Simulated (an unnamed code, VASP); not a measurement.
# Cross-check of AlSi23O48 (Al_Si) between VASP and the unnamed code, part 2 of 2

Wanted: the spread between two codes on one cell, functional and k mesh. Of the first pair: The structure shown is the start of the unnamed-code relaxation below; VASP solves that cell, so the two are compared at the walk's first step.

VASP 6.6.1 and the unnamed code.

So far. Step 3 (VASP: single point, HSE06, start cell, pair 1): The run ends at a pressure of 1.70 GPa, with forces up to 0.10 eV/Å.

## (6) VASP: single point, HSE06, relaxed atoms in a fixed cell, pair 2

Level of this step: HSE06; plane waves and PAW (Si, O, Al) (VASP).

The same cell, functional and mesh now go to VASP, with its own data sets.

The run reads the wave functions of an earlier VASP run, which isn't shown here.

Contents of INCAR:

```
SYSTEM = AlSi23O48
PREC = Accurate
ENCUT = 520
EDIFF = 1E-06
NELM = 100
ISMEAR = 0
SIGMA = 0.01
LREAL = Auto
ALGO = Normal
LHFCALC = .TRUE.
AEXX = 0.25
GGA = PE
HFSCREEN = 0.208
LASPH = .TRUE.
NELECT = 384
NBANDS = 242
PRECFOCK = Fast
LORBIT = 11
LWAVE = .FALSE.
LCHARG = .FALSE.
ISIF = 2
```

Contents of POSCAR:

```
AlSi23O48
1.0
    9.8422041312     -0.0000000051      0.0000000000
   -4.9211020600      8.5235988101      0.0000000000
    0.0000000000      0.0000000000     10.8330695200
Si O Al
23 48 1
Direct
    0.2672647573      0.2668145503      0.9999226490
    0.0047664237      0.2328897441      0.3313055586
    0.2381271906      0.0032244010      0.1691613320
    0.0036889552      0.2377059329      0.8306857848
    0.2333445848      0.0043551483      0.6685457913
    0.2636536713      0.7655404520      0.0010236305
    0.0005999954      0.7362139560      0.3333609143
    0.2320214610      0.4981255252      0.1671035416
    0.2636684635      0.7699841151      0.5038631281
    0.9983439130      0.7316656764      0.8319307046
    0.2362619857      0.5073564730      0.6651533572
    0.7659886687      0.2631992197      0.9988373759
    0.5077658064      0.2358133883      0.3346959254
    0.7320940015      0.9978691734      0.1679181176
    0.7704086620      0.2632441041      0.4959751065
    0.4985912950      0.2315951674      0.8327481698
    0.7366636783      0.0001958049      0.6664852648
    0.7632829960      0.7628291047      0.9999235768
    0.4949084533      0.7339160917      0.3356703786
    0.7381194062      0.4979990340      0.1647154647
    0.7607076187      0.7602829426      0.4999242015
    0.4984645048      0.7377035674      0.8351376469
    0.7343735778      0.4944975445      0.6641743146
    0.1389383402      0.2046214188      0.3802143576
    0.2955073119      0.4280934476      0.0610532895
    0.0673837610      0.3646674033      0.2220376786
    0.2095105026      0.1348959426      0.1061563666
    0.3718426231      0.0740534786      0.2733706689
    0.4489359470      0.2985883009      0.4438331948
    0.1353642848      0.2090867084      0.8936749864
    0.2990086461      0.4485094619      0.5560104972
    0.0745096613      0.3714457828      0.7264930745
    0.2050785031      0.1385352778      0.6196516807
    0.3651457816      0.0669635983      0.7777961638
    0.4285506575      0.2950613561      0.9388023717
    0.1325784690      0.7081210757      0.3958387742
    0.2912936495      0.9265431342      0.0610202852
    0.0754794711      0.8698296043      0.2283780018
    0.2062897470      0.6332070400      0.1068084215
    0.3616296842      0.5729767852      0.2750223794
    0.4240190662      0.7947139120      0.4424176102
    0.1305285724      0.7041405709      0.8955063576
    0.2932777396      0.9340547487      0.5588119301
    0.0729001051      0.8619980927      0.7258404091
    0.2046861964      0.6448243568      0.6152445638
    0.3626342408      0.5775208541      0.7776063493
    0.4275342440      0.7982762701      0.9422277280
    0.6452256235      0.2042290403      0.3846139123
    0.7987274668      0.4270724903      0.0576428017
    0.5779295309      0.3621638710      0.2222291884
    0.7045697536      0.1300505487      0.1043310297
    0.8624047126      0.0724379672      0.2740229408
    0.9344726097      0.2928534579      0.4410228377
    0.6336754165      0.2058619199      0.8930360262
    0.7951392368      0.4236036143      0.5574108355
    0.5734456561      0.3612215234      0.7248403834
    0.7085718562      0.1321810882      0.6040237304
    0.8702975560      0.0750666791      0.7714556380
    0.9269978853      0.2908447487      0.9388394011
    0.6287122700      0.7049821003      0.3939898625
    0.7911369265      0.9230459279      0.0622335792
    0.5696324958      0.8645152931      0.2275555762
    0.7068415760      0.6298666002      0.1051942150
    0.8707177941      0.5747759969      0.2704916571
    0.9216688316      0.7898016119      0.4384044371
    0.6303462117      0.7064257349      0.8946313717
    0.7902189653      0.9212497443      0.5614334282
    0.5752313121      0.8703223562      0.7293731391
    0.7054373420      0.6283117337      0.6058790817
    0.8649952648      0.5692122894      0.7722766953
    0.9235063738      0.7906771366      0.9376277095
    0.2736830237      0.2732550310      0.4999250358
```

Contents of KPOINTS:

```
Automatic mesh
0
Gamma
1 1 1
0 0 0
```

PAW data sets: Si, O and Al (PBE family, release 64).

Started as:

```console
> export OMP_NUM_THREADS=3
> mpirun -np 1 vasp_gam
```

Log:

```text
[... set-up lines as in an earlier step ...]
 entering main loop
       N       E                     dE             d eps       ncg     rms          rms(c)
DAV:   1    -0.693642069506E+03   -0.69364E+03   -0.11581E+01   544   0.871E+00    0.173E+01
DAV:   2    -0.693733912519E+03   -0.91843E-01   -0.45510E-01   568   0.144E+00    0.127E+01
DAV:   3    -0.693699201561E+03    0.34711E-01   -0.37307E-02   560   0.395E-01    0.784E+00
DAV:   4    -0.693691362659E+03    0.78389E-02   -0.12581E-02   560   0.209E-01    0.458E+00
[...]
DAV:   9    -0.693687978170E+03    0.16922E-04   -0.14450E-05   576   0.114E-02    0.283E-01
DAV:  10    -0.693687975245E+03    0.29248E-05   -0.49317E-06   544   0.710E-03    0.162E-01
DAV:  11    -0.693687975586E+03   -0.34072E-06   -0.17527E-06   384   0.484E-03
   1 F= -.69368798E+03 E0= -.69368798E+03  d E =-.150408E-18
```

From OUTCAR (step 6):

```text
  Total       16.4688216     14.9437559     16.4674719     -1.3215169     -0.2074258      0.3532198
  in kB       29.0339557     26.3453182     29.0315761     -2.3297879     -0.3656843      0.6227142
  external PRESSURE =      28.1369500 kB  Pullay stress =       0.0000000 kB

 POSITION                                       TOTAL-FORCE (eV/Angst)
 -----------------------------------------------------------------------------------
      1.31745      2.27422     10.83223         0.002445      0.002941     -0.000289
     -1.09916      1.98506      3.58906        -0.044897     -0.009548     -0.013314
      2.32783      0.02748      1.83254        -0.028467     -0.004541     -0.016753
     -1.13347      2.02611      8.99888         0.009411     -0.027205      0.014858
      2.27519      0.03712      7.24240         0.014340     -0.043583      0.012916
     -1.17237      6.52516      0.01109         0.000864      0.013725     -0.003078
     -3.61708      6.27519      3.61132         0.005447     -0.013132      0.002613
     -0.16772      4.24582      1.81024        -0.019042      0.010062     -0.009405
     -1.19409      6.56304      5.45838         0.008213      0.021229     -0.019206
      6.22530      6.23642      9.01236         0.010349     -0.014840      0.006323
     -0.17141      4.32450      7.20565        -0.053946      0.024693      0.044668
      6.24379      2.24340     10.82047         0.011000      0.007739     -0.000465
      3.83707      2.00998      3.62578         0.047286     -0.035214     -0.043710
      2.29480      8.50544      1.81907        -0.018212      0.003805     -0.007714
[...]
-----------------------------------------------------------------------------------
    total drift:                               -0.012535     -0.006622     -0.001776

  FREE ENERGIE OF THE ION-ELECTRON SYSTEM (eV)
  ---------------------------------------------------
  free  energy   TOTEN  =      -693.6879755858 eV

  energy  without entropy=     -693.6879755858  energy(sigma->0) =     -693.68797559

[... 1 part as in an earlier step ...]

[... 2 further parts left out ...]
[key lines of the parts left out:]
E-fermi :   0.3766
```

The run ends at a pressure of 2.81 GPa, with forces up to 0.074 eV/Å.

## (7) Side by side

Both answers:

```csv
quantity,unnamed code,VASP,difference
gap on the k mesh (eV),7.176,7.177,-0.002
```

The largest component of a force difference here is 44 meV/Å. A gap on the mesh is an upper bound, since the band edges may lie between its points. The cell carries a charge of -1 e against a uniform background, so its pressure also hangs on how the neutralising background is counted, and in a defect's cell a gap may be the spacing between its levels.

## (8) Outcome

| Quantity | Value |
| --- | --- |
| r.m.s. force difference (single point, HSE06, start cell, pair 1) | 16 meV/Å |
| r.m.s. force difference (single point, HSE06, relaxed atoms in a fixed cell, pair 2) | 16 meV/Å |

The r.m.s. force difference is 16 meV/Å (single point, HSE06, start cell, pair 1), beyond the 12 meV/Å picked in this series as the mark of a large difference. What causes the difference of the single point, HSE06, start cell, pair 1 pair stays open here. What causes the difference of the single point, HSE06, relaxed atoms in a fixed cell, pair 2 pair stays open here. Such differences can come from data sets, numerical settings and the points named under the comparisons, not from the functional's error against experiment.

[Lines on the potential files, build, host, timing and source positions are cut from VASP's logs without a mark.]

[Logs are printed without paths, hosts, clocks, repeated set-up lines and the standing remarks that a program may print on its own settings, such as how far it seeks lower states.]

[Hosts, paths, dates, database ids (printed as entryN), source tags and the programs' standing remarks are cut or masked in the printed files.]

[VASP runs that did not converge can be left out without a line of their own.]
